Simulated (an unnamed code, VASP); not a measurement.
**Cs28Br27 (start site: Cs_i (4-fold void)): VASP beside the unnamed code**

Wanted: the spread between two codes on one cell, functional and k mesh. Of the first pair: The structure shown is the start of the unnamed-code relaxation below; VASP solves that cell, so the two are compared at the walk's first step.

Calculated with the unnamed code; plane waves, with VASP 6.6.1 beside it; HSE06.

## Step 1: The starting structure

The cell holds 55 atoms: 28 Cs and 27 Br. Its edges and angles: a = 12.728 Å, b = 12.728 Å, c = 12.728 Å, α = 90.0°, β = 90.0°, γ = 90.0°. It derives from CsBr (CsBr (Pm-3m)). Nearest the centre at fractional (0.667, 0.167, 0.750): Cs28 at 0.96 Å, Cs24 at 2.66 Å, Br49 at 2.88 Å, Br40 at 2.89 Å, Br48 at 3.55 Å, Br39 at 3.55 Å, Cs21 at 3.86 Å, Cs22 at 4.00 Å. The cell carries charge +1.

Coordinates:

```xyz
55
Lattice="12.7279 0.0000 0.0000 0.0000 12.7279 0.0000 0.0000 0.0000 12.7279" Properties=species:S:1:pos:R:3 pbc="T T T"
Cs    0.0509    0.0773    0.0424
Cs    0.0503   12.7277    4.2379
Cs    0.0813    0.0444    8.5058
Cs    0.1178    4.4228    0.1583
Cs   12.7111    4.2253    4.3148
Cs    0.0513    4.3082    8.5415
Cs   12.7116    8.5786   12.6879
Cs    0.1165    8.3819    4.1170
Cs    0.0502    8.5053    8.4603
Cs    4.1769    0.0775    0.0419
Cs    4.1780    0.0005    4.2372
Cs    4.1475    0.0428    8.5043
Cs    4.1105    4.4232    0.1592
Cs    4.2457    4.2262    4.3160
Cs    4.1780    4.3072    8.5424
Cs    4.2450    8.5791   12.6885
Cs    4.1129    8.3827    4.1176
Cs    4.1792    8.5046    8.4607
Cs    8.4775   12.6986    0.2640
Cs    8.4781    0.1009    4.0121
Cs    8.4794   11.6464    7.3830
Cs    8.4786    4.3829    0.1176
Cs    8.4783    4.2472    4.2901
Cs    8.4789    4.5308    8.4285
Cs    8.4784    8.5569   12.7079
Cs    8.4781    8.4196    4.1518
Cs    8.4787    8.2764    8.5656
Cs    8.4773    1.1646    9.6253
Br    2.1141    2.1685    2.1915
Br    2.1143    2.1602    6.3837
Br    2.1146    2.1723   10.6360
Br    2.1145    6.4026    2.1391
Br    2.1147    6.3536    6.3723
Br    2.1146    6.4574   10.6316
Br    2.1142   10.6355    2.0880
Br    2.1142   10.6385    6.3720
Br    2.1144   10.6487   10.6218
Br    6.3527    2.1666    2.2133
Br    6.5098    1.9482    6.5968
Br    5.9900    2.4879   10.9543
Br    6.3581    6.4017    2.1348
Br    6.3520    6.3315    6.3693
Br    6.3528    6.4765   10.6290
Br    6.3517   10.6352    2.0624
Br    5.9977   10.3183    6.0478
Br    6.5107   10.8621   10.4075
Br   10.6035    2.1670    2.2121
Br   10.4467    1.9474    6.5958
Br   10.9663    2.4874   10.9519
Br   10.5986    6.4022    2.1354
Br   10.6051    6.3307    6.3695
Br   10.6043    6.4762   10.6295
Br   10.6043   10.6359    2.0618
Br   10.9596   10.3164    6.0467
Br   10.4461   10.8620   10.4073
```

## Step 2: unnamed code: relaxation, HSE06

The unnamed code runs on its PAW soft_1 files.

The two programs are compared at the cell with which this relaxation starts, whose forces are those of its first step.

Contents of input.yaml:

```yaml
crystal:
  checkpoint: "../qp1.relax.run"
  host: checkpoint
total_charge: 1
basis:
  ecutwfc: 420
  xc_grid: 2
hamiltonian:
  xc: hse06
  pseudopotentials: { kind: paw, paw: { folder: soft_1 } }
kpoints:
  mp_grid: { grid: [1, 1, 1] }
scf:
  occupations: { method: fixed }
  max_iter: 80
output:
  forces: true
  charged_corrections:
    epsilon: 2.98
    static_epsilon: 12.13
    defect_position: [0.666667, 0.166667, 0.75]
relax:
  f_tol: 0.03
  max_steps: 40
  escape_saddle: false
checkpoint:
  read: "../qp1.relax.run"
  write: "../qp1.hrelax.run"
  compress: false
  write_wavefunctions: true
  write_every: 100000
```

Run with:

```
> dft run input.yaml --threads 8 --pin off --max-ram 18841MiB --backend cpu --events-out ev --progress --plain --runs-dir out
```

Numbers of over 12 decimals in the logs are rounded to 6 here.

What it wrote:

```text
Warning: checkpoint.read: hamiltonian.xc differs: saved pbesol, current hse06; the SCF iterates under this deck's functional from the saved state
crystal.checkpoint: the structure is that of <dir>, a `relax` run, at its step 15: its result, under pbesol at a charge of 1 e; 55 atoms read, 0 with a starting moment; this deck's functional is hse06; crystal.structure_sha256 for this input is
Engine: dft, aarch64-unknown-linux-gnu
Pseudopotentials: kind: paw
Pseudopotential: Cs, paw, valence charge 9, recommended cutoff 420 eV (normal), soft_1/Cs.paw
Pseudopotential: Br, paw, valence charge 7, recommended cutoff 420 eV (normal), soft_1/Br.paw
Functional definition: HSE06
  parameter a = 0.25
  parameter omega = 0.11/bohr
  exchange = pbe_x - a*pbe_x_sr(omega) + a*exact_x_sr(omega)
  correlation = pbe_c
davidson cushion auto → on  (no smearing: the cushion is to keep the highest requested band from converging to the state above it; pin scf.eigensolver.cushion to override)
Crystal: 55 atoms, lattice volume = 2061.928 Å³
Basis set: ecut = 420 eV, 40339 PW (Γ), exchange–correlation on 180×180×180 points (8 copies of the dense FFT grid, shifted against one another)
Bands: 275, of which v1, the nominal top of the filled ones, is band 220 counted from 1 (219 counted from 0)
Symmetry: 1 space group operations
Space group: P1 (ITA 1), of the structure as read, at distance tolerance 1.3e-4 Å
k-points: 1
Non-local potential: Cs, projectors of the file, l = 0: 3, l = 1: 2, l = 2: 2, l = 3: 2
Non-local potential: Br, projectors of the file, l = 0: 2, l = 1: 2, l = 2: 2
PAW form: soft (Blöchl's): semilocal exchange-correlation on the pseudo side does not see the compensation charge
PAW frozen core: Cs, regenerated for the run's functional, and the local potential with it (the file was generated under x = pbe(κ = 0.804, μ = 0.219515), c = pbe(β = 0.066725))
PAW frozen core: Br, regenerated for the run's functional, and the local potential with it (the file was generated under x = pbe(κ = 0.804, μ = 0.219515), c = pbe(β = 0.066725))
PAW one-centre angular grid: Cs, 194 points (default); XC on 96 Gauss nodes
PAW one-centre angular grid: Br, 110 points (default); XC on 64 Gauss nodes
Initial density: read from a saved state, or passed on in memory by an earlier SCF of this step, an earlier step, the calling program or the single point that the run made first
Initial wavefunctions: pseudopotential atomic-orbital guess
Functional: x = pbe(κ = 0.804, μ = 0.219515), c = pbe(β = 0.066725), warm-up for x = pbe(κ = 0.804, μ = 0.219515) + 0.25 (exact − pbe) at short range (hse, ω = 0.207870 Å⁻¹), c = pbe(β = 0.066725); HSE06 as pw.x's `hse` composes it (authors' and Libxc's form: `xc: wpbeh`)
iter 1 solved again at ethr=2.58e-5 eV; its pass at ethr=1.00e-1 eV (dr2=1.14e-1 eV) is discarded
SCF iter   1: F=—  HF=-234029.893042 eV  |F-HF|=—  |Δ(HF+E_count)|=         —  Δρ=1.66e-3  dr2=5.42e-2  ethr=2.58e-5  ⟨swp⟩=18.0  Hψ=3189  notcnv=0  reapply=1
preconditioner: auto → none  [insulator: Δε(μ)=4.566 eV  Ē_g=10.967 eV  n_scr=340 (ndim 8)  ℏωp=16.0 eV  f_vac=0.002]
SCF iter   2: F=—  HF=-234029.894454 eV  |F-HF|=—  |Δ(HF+E_count)|=   1.41e-3  Δρ=8.37e-4  dr2=8.54e-3  ethr=1.23e-5  ⟨swp⟩=4.0  Hψ=735  notcnv=0
SCF iter   3: F=—  HF=-234029.898138 eV  |F-HF|=—  |Δ(HF+E_count)|=   3.68e-3  Δρ=2.34e-4  dr2=1.59e-3  ethr=1.94e-6  ⟨swp⟩=4.0  Hψ=751  notcnv=0
SCF iter   4: F=—  HF=-234029.898470 eV  |F-HF|=—  |Δ(HF+E_count)|=   3.32e-4  Δρ=5.10e-5  dr2=3.04e-4  ethr=3.60e-7  ⟨swp⟩=7.0  Hψ=943  notcnv=0
iter 5 solved again at ethr=2.04e-9 eV; its pass at ethr=6.92e-8 eV (dr2=8.96e-6 eV) is discarded
SCF iter   5: F=—  HF=-234029.898584 eV  |F-HF|=—  |Δ(HF+E_count)|=   1.14e-4  Δρ=1.83e-5  dr2=9.67e-6  ethr=2.04e-9  ⟨swp⟩=6.0  Hψ=1930  notcnv=0
SCF iter   6: F=—  HF=-234029.898585 eV  |F-HF|=—  |Δ(HF+E_count)|=   4.34e-7  Δρ=7.93e-6  dr2=2.91e-6  ethr=2.04e-9  ⟨swp⟩=7.0  Hψ=961  notcnv=0
SCF iter   7: F=—  HF=-234029.898584 eV  |F-HF|=—  |Δ(HF+E_count)|=   7.73e-7  Δρ=3.65e-6  dr2=3.46e-7  ethr=6.61e-10  ⟨swp⟩=5.0  Hψ=743  notcnv=0
SCF iter   8: F=-234029.898584 eV  HF=-234029.898584 eV  |F-HF|=2.24e-8  |Δ(HF+E_count)|=   1.86e-8  Δρ=1.17e-6  dr2=5.36e-8  ethr=7.87e-11  ⟨swp⟩=6.0  Hψ=961  notcnv=0
SCF 1 converged in 8 iterations: F = -234029.898584 eV  dr2 = 5.36e-8
  greatest PAW one-centre occupation: 0.927 electrons in one spin orbital (limit 2), on the Cs atom at site 40 (counted from 0), in its partial waves of l = 0
Initial density: handed on by an earlier stage of this run
Initial wavefunctions: those handed on with the density
[...]
atom  39  Cs     0.00016215    -0.01158864     0.01749517
  atom  40  Br     0.01955427     0.01132925    -0.01328137
  atom  41  Cs     0.00115551    -0.00658113    -0.00779463
  atom  42  Br     0.00228901    -0.00608105    -0.00756498
  atom  43  Cs    -0.00016002    -0.01144684    -0.01207448
  atom  44  Br     0.00130902    -0.00116331     0.00016749
  atom  45  Cs     0.00001783    -0.00342411     0.00388357
  atom  46  Br     0.00885414     0.00157984    -0.00722490
  atom  47  Cs    -0.00030716    -0.01828737     0.01684170
  atom  48  Br     0.00853924    -0.00202483     0.00648037
  atom  49  Cs    -0.00004963     0.00393598    -0.00303624
  atom  50  Br     0.00917359    -0.00728982     0.00272345
  atom  51  Cs     0.00020831     0.01303062     0.01332077
  atom  52  Br     0.00293781     0.00843992     0.01009923
  atom  53  Cs     0.00006030     0.01824396    -0.01244491
  atom  54  Br     0.02077585    -0.01405379     0.01261767
  atom  55  Cs    -0.00082857     0.01114572     0.00789797
  max |Σ_I F_I| component: 5.78e-4 eV/Å
--- Charged-cell corrections in eV (Makov–Payne, q = +1.000 e, ε = 12.130) ---
  F (periodic)     = -234223.559358  (uncorrected; the corrections below are reported, never added to it)
  E_corr1          = +0.132315  (monopole, q²α_M/2εL)
  F Makov-Payne    = -234223.427044  (F + E_corr1; no measured alignment; for a localised charge, not one spread in a band: unchecked)
  no potential alignment in this run, which stands beside a crystal: run the host's input off dft write-host-input, and read the two finished runs by dft place-levels (neither reads a slab, a wire or a sheet, whose cell leaves a vacuum)
--- Band table (eV) ---
  k-point 0: bands = [... 216 lower, 2.8317, 2.8354, 2.8701, 2.8902, 8.6250, 8.7778, 8.9381, 9.2075, ... 26 higher]
  guard bands above this table: 25 of the run's 275 bands. The solve was not asked for them (output.publish_guard_bands: true or output.eigenvalues: true publishes all)
--- Relaxed structure (1 steps of the walk, 1 accepted, 0 SCFs on fresh bases) ---
  F+E_penalty+E_count = -234223.55935837 eV   max|allowed force component| = 2.089e-2 eV/Å
  atoms:
    - { symbol: Cs, position: [0.00400281, 0.00606955, 0.00333289] }
    - { symbol: Br, position: [0.166102, 0.170372, 0.172179] }
    - { symbol: Cs, position: [0.00395024, -1.5306422724906117e-5, 0.332961] }
    - { symbol: Br, position: [0.166118, 0.169719, 0.501552] }
    - { symbol: Cs, position: [0.0063876, 0.00349006, 0.668280] }
    - { symbol: Br, position: [0.166137, 0.170671, 0.835646] }
    - { symbol: Cs, position: [0.00925712, 0.347486, 0.012439] }
    - { symbol: Br, position: [0.166130, 0.503036, 0.168064] }
    - { symbol: Cs, position: [-0.00132559, 0.331971, 0.339005] }
    - { symbol: Br, position: [0.166149, 0.499183, 0.500652] }
    - { symbol: Cs, position: [0.00403201, 0.338482, 0.671081] }
    - { symbol: Br, position: [0.166138, 0.507339, 0.835295] }
    - { symbol: Cs, position: [-0.00128443, 0.673996, -0.00314876] }
    - { symbol: Br, position: [0.166105, 0.835607, 0.164052] }
    - { symbol: Cs, position: [0.00915543, 0.658544, 0.323466] }
    - { symbol: Br, position: [0.166104, 0.835839, 0.500629] }
    - { symbol: Cs, position: [0.00394447, 0.668237, 0.664700] }
    - { symbol: Br, position: [0.166124, 0.836637, 0.834524] }
    - { symbol: Cs, position: [0.328168, 0.0060867, 0.00328889] }
    - { symbol: Br, position: [0.499115, 0.170225, 0.173893] }
    - { symbol: Cs, position: [0.328253, 3.917433960361819e-5, 0.332906] }
    - { symbol: Br, position: [0.511460, 0.153063, 0.518289] }
    - { symbol: Cs, position: [0.325856, 0.00336041, 0.668161] }
    - { symbol: Br, position: [0.470620, 0.195465, 0.860651] }
    - { symbol: Cs, position: [0.322948, 0.347518, 0.012511] }
    - { symbol: Br, position: [0.499539, 0.502963, 0.167729] }
    - { symbol: Cs, position: [0.333570, 0.332044, 0.339096] }
    - { symbol: Br, position: [0.499060, 0.497448, 0.500417] }
    - { symbol: Cs, position: [0.328257, 0.338404, 0.671158] }
    - { symbol: Br, position: [0.499122, 0.508845, 0.835091] }
    - { symbol: Cs, position: [0.333520, 0.674037, -0.00309747] }
    - { symbol: Br, position: [0.499039, 0.835582, 0.162036] }
    - { symbol: Cs, position: [0.323136, 0.658607, 0.323511] }
    - { symbol: Br, position: [0.471223, 0.810684, 0.475157] }
    - { symbol: Cs, position: [0.328348, 0.668185, 0.664734] }
    - { symbol: Br, position: [0.511525, 0.853408, 0.817689] }
    - { symbol: Cs, position: [0.666058, -0.0023043, 0.020743] }
    - { symbol: Br, position: [0.833088, 0.170254, 0.173802] }
    - { symbol: Cs, position: [0.666098, 0.00792956, 0.315219] }
    - { symbol: Br, position: [0.820768, 0.153004, 0.518217] }
    - { symbol: Cs, position: [0.666205, -0.084970, 0.580066] }
    - { symbol: Br, position: [0.861590, 0.195427, 0.860464] }
    - { symbol: Cs, position: [0.666140, 0.344353, 0.00923661] }
    - { symbol: Br, position: [0.832708, 0.503001, 0.167771] }
    - { symbol: Cs, position: [0.666118, 0.333694, 0.337059] }
    - { symbol: Br, position: [0.833215, 0.497384, 0.500433] }
    - { symbol: Cs, position: [0.666163, 0.355972, 0.662207] }
    - { symbol: Br, position: [0.833153, 0.508815, 0.835130] }
    - { symbol: Cs, position: [0.666122, 0.672292, -0.00157367] }
    - { symbol: Br, position: [0.833152, 0.835631, 0.161988] }
    - { symbol: Cs, position: [0.666102, 0.661505, 0.326196] }
    - { symbol: Br, position: [0.861065, 0.810532, 0.475075] }
    - { symbol: Cs, position: [0.666146, 0.650258, 0.672974] }
    - { symbol: Br, position: [0.820721, 0.853400, 0.817675] }
    - { symbol: Cs, position: [0.666041, 0.091497, 0.756231] }
```

Elapsed: 2.3 min, on 8 threads of Arm Neoverse V1, shared host; peak memory 4.8 GiB.

## Step 3: VASP: single point, HSE06, start cell, pair 1

The same cell, functional and mesh now go to VASP, with its own data sets.

Lines of VASP's logs that name or quote its potential files are left out.

The run reads the wave functions of an earlier VASP run, which isn't shown here.

Contents of INCAR:

```
SYSTEM = Cs28Br27
PREC = Accurate
ENCUT = 400
EDIFF = 1E-06
NELM = 100
ISMEAR = 0
SIGMA = 0.01
LREAL = Auto
ALGO = Normal
LHFCALC = .TRUE.
AEXX = 0.25
GGA = PE
HFSCREEN = 0.208
LASPH = .TRUE.
NELECT = 440
NBANDS = 258
PRECFOCK = Fast
LORBIT = 11
LWAVE = .FALSE.
LCHARG = .FALSE.
ISIF = 2
```

Contents of POSCAR:

```
Cs28Br27
1.0
   12.7279317894      0.0000000000      0.0000000000
    0.0000000000     12.7279317894      0.0000000000
    0.0000000000      0.0000000000     12.7279317894
Cs Br
28 27
Direct
    0.0040027713      0.0060695643      0.0033329060
    0.0039502097      0.9999846794      0.3329605367
    0.0063876049      0.0034900407      0.6682798227
    0.0092571206      0.3474864631      0.0124392559
    0.9986744115      0.3319713737      0.3390045666
    0.0040319984      0.3384823294      0.6710806706
    0.9987155808      0.6739959125      0.9968512559
    0.0091554545      0.6585441483      0.3234657498
    0.0039444743      0.6682370035      0.6646996653
    0.3281676921      0.0060866920      0.0032889083
    0.3282530948      0.0000392051      0.3329064824
    0.3258555332      0.0033604046      0.6681610289
    0.3229480695      0.3475176543      0.0125113021
    0.3335698266      0.3320437342      0.3390961761
    0.3282569446      0.3384040763      0.6711575094
    0.3335201720      0.6740373175      0.9969025604
    0.3231362383      0.6586065308      0.3235113975
    0.3283477684      0.6681849919      0.6647342349
    0.6660582521      0.9976956979      0.0207428830
    0.6660983214      0.0079295680      0.3152189269
    0.6662054087      0.9150297929      0.5800661193
    0.6661396478      0.3443526468      0.0092366146
    0.6661184347      0.3336941202      0.3370592388
    0.6661630609      0.3559722094      0.6622066444
    0.6661218131      0.6722921792      0.9984262958
    0.6661017784      0.6615045664      0.3261962013
    0.6661455404      0.6502584345      0.6729743796
    0.6660406530      0.0914967191      0.7562305612
    0.1661018487      0.1703715919      0.1721791125
    0.1661183478      0.1697194042      0.5015520279
    0.1661374397      0.1706709335      0.8356459774
    0.1661302115      0.5030362439      0.1680640685
    0.1661494605      0.4991833791      0.5006523531
    0.1661378325      0.5073393782      0.8352952527
    0.1661049914      0.8356066937      0.1640518691
    0.1661037343      0.8358384674      0.5006294114
    0.1661242404      0.8366371832      0.8345236426
    0.4991151827      0.1702245923      0.1738932166
    0.5114596077      0.1530625739      0.5182893898
    0.4706204511      0.1954654567      0.8606510611
    0.4995386607      0.5029627049      0.1677285859
    0.4990598712      0.4974476690      0.5004173581
    0.4991219395      0.5088445717      0.8350905847
    0.4990394437      0.8355820235      0.1620363021
    0.4712229056      0.8106838700      0.4751566947
    0.5115253686      0.8534083290      0.8176894072
    0.8330884527      0.1702540551      0.1738023928
    0.8207680692      0.1530036484      0.5182171864
    0.8615898625      0.1954271944      0.8604640708
    0.8327075581      0.5030005743      0.1677714836
    0.8332147890      0.4973837152      0.5004329144
    0.8331529565      0.5088149518      0.8351301826
    0.8331516994      0.8356315210      0.1619880617
    0.8610649539      0.8105316850      0.4750749061
    0.8207210859      0.8533997652      0.8176747151
```

Contents of KPOINTS:

```
Automatic mesh
0
Gamma
1 1 1
0 0 0
```

PAW data sets: Cs_sv and Br (PBE family, release 64).

Run with:

```
> export OMP_NUM_THREADS=3
> mpirun -np 1 vasp_gam
```

What it wrote:

```text
[banner, memory and clock lines left out]
running    1 mpi-ranks, on    1 nodes
[...]
Offloading initialized ...    1 GPUs detected
[...]
LDA part: xc-table for (Slater+PW92), standard interpolation
 found WAVECAR, reading the header
 POSCAR, INCAR and KPOINTS ok, starting setup
[...]
reading WAVECAR
 the WAVECAR file was read successfully
 initial charge from wavefunction
 entering main loop
       N       E                     dE             d eps       ncg     rms          rms(c)
DAV:   1    -0.189697801976E+03   -0.18970E+03   -0.12247E+01   536   0.656E+00    0.584E+00
DAV:   2    -0.189765110346E+03   -0.67308E-01   -0.20904E-01   560   0.734E-01    0.360E+00
DAV:   3    -0.189743040387E+03    0.22070E-01   -0.25082E-02   568   0.258E-01    0.216E+00
DAV:   4    -0.189736538866E+03    0.65015E-02   -0.11098E-02   552   0.161E-01    0.128E+00
[...]
DAV:  14    -0.189734354379E+03   -0.22594E-05   -0.64861E-07   352   0.196E-03    0.691E-03
DAV:  15    -0.189734355674E+03   -0.12952E-05   -0.38452E-07   350   0.149E-03    0.424E-03
DAV:  16    -0.189734356394E+03   -0.72016E-06   -0.25118E-07   336   0.118E-03
   1 F= -.18973436E+03 E0= -.18973436E+03  d E =-.111519E-14
```

Hardware: 1 × NVIDIA H100 80GB HBM3 (shared with other runs) with 1 MPI rank × 3 threads of AMD EPYC 7R13 (Zen 3), shared host.

From OUTCAR (step 3):

```text
  Total       23.0252139     24.0528737     24.0954973     -0.0093215      4.1541064      0.0097226
  in kB       17.8912522     18.6897734     18.7228932     -0.0072431      3.2278600      0.0075548
  external PRESSURE =      18.4346396 kB  Pullay stress =       0.0000000 kB

 POSITION                                       TOTAL-FORCE (eV/Angst)
 -----------------------------------------------------------------------------------
      0.05095      0.07725      0.04242        -0.007334     -0.012875     -0.002659
      0.05028     12.72774      4.23790        -0.005495      0.013511      0.000523
      0.08130      0.04442      8.50582        -0.013419     -0.002144     -0.001892
      0.11782      4.42278      0.15833        -0.005416      0.002231      0.001312
     12.71106      4.22531      4.31483        -0.007898     -0.003102      0.003974
      0.05132      4.30818      8.54147        -0.007053     -0.002269     -0.013145
     12.71158      8.57857     12.68785        -0.007157      0.004541     -0.004050
      0.11653      8.38190      4.11705        -0.003875     -0.000286     -0.001538
      0.05020      8.50527      8.46025        -0.005760      0.000035      0.013597
      4.17690      0.07747      0.04186         0.008010     -0.014030     -0.001139
      4.17798      0.00050      4.23721         0.006370      0.012789      0.000434
      4.14747      0.04277      8.50431         0.013271     -0.001087     -0.001307
      4.11046      4.42318      0.15924         0.005379      0.002213      0.000687
      4.24565      4.22623      4.31599         0.007367     -0.004352      0.002756
[...]
-----------------------------------------------------------------------------------
    total drift:                               -0.001640     -0.002779      0.009157

  FREE ENERGIE OF THE ION-ELECTRON SYSTEM (eV)
  ---------------------------------------------------
  free  energy   TOTEN  =      -189.7343563942 eV

  energy  without entropy=     -189.7343563942  energy(sigma->0) =     -189.73435639

[... 3 further parts left out ...]
[key lines of the parts left out:]
E-fermi :  -0.7016
```

The cell is charged against a uniform background. The k-mesh is coarse for exact exchange; levels may shift by about 0.1 eV on a finer one. The PAW data sets were made with PBE, which is usual practice but a small mismatch for other functionals.

## Step 4: Differences

Known differences besides the potentials themselves: exact exchange at q = 0 is treated differently, which shows on coarse meshes; VASP keeps PBE cores, the unnamed code makes them for the functional; fixed occupations in the unnamed code, narrow Gaussian smearing in VASP; the cutoff is 420 eV in the unnamed code and 400 eV in VASP (PREC = Accurate, projectors in real space); VASP takes a coarser grid for exact exchange (PRECFOCK = Fast). Total energies have different zeros and are not compared.

The largest component of a force difference here is 8 meV/Å. The cell carries a charge of +1 e against a uniform background, so its pressure also hangs on how the neutralising background is counted, and in a defect's cell a gap may be the spacing between its levels.

[end of part 1 of 2]

[Lines on the potential files, build, host, timing and source positions are cut from VASP's logs without a mark.]

[Logs are printed without paths, hosts, clocks, repeated set-up lines and the standing remarks that a program may print on its own settings, such as how far it seeks lower states.]

[Hosts, paths, dates, database ids (printed as entryN), source tags and the programs' standing remarks are cut or masked in the printed files.]

[VASP runs that did not converge can be left out without a line of their own.]
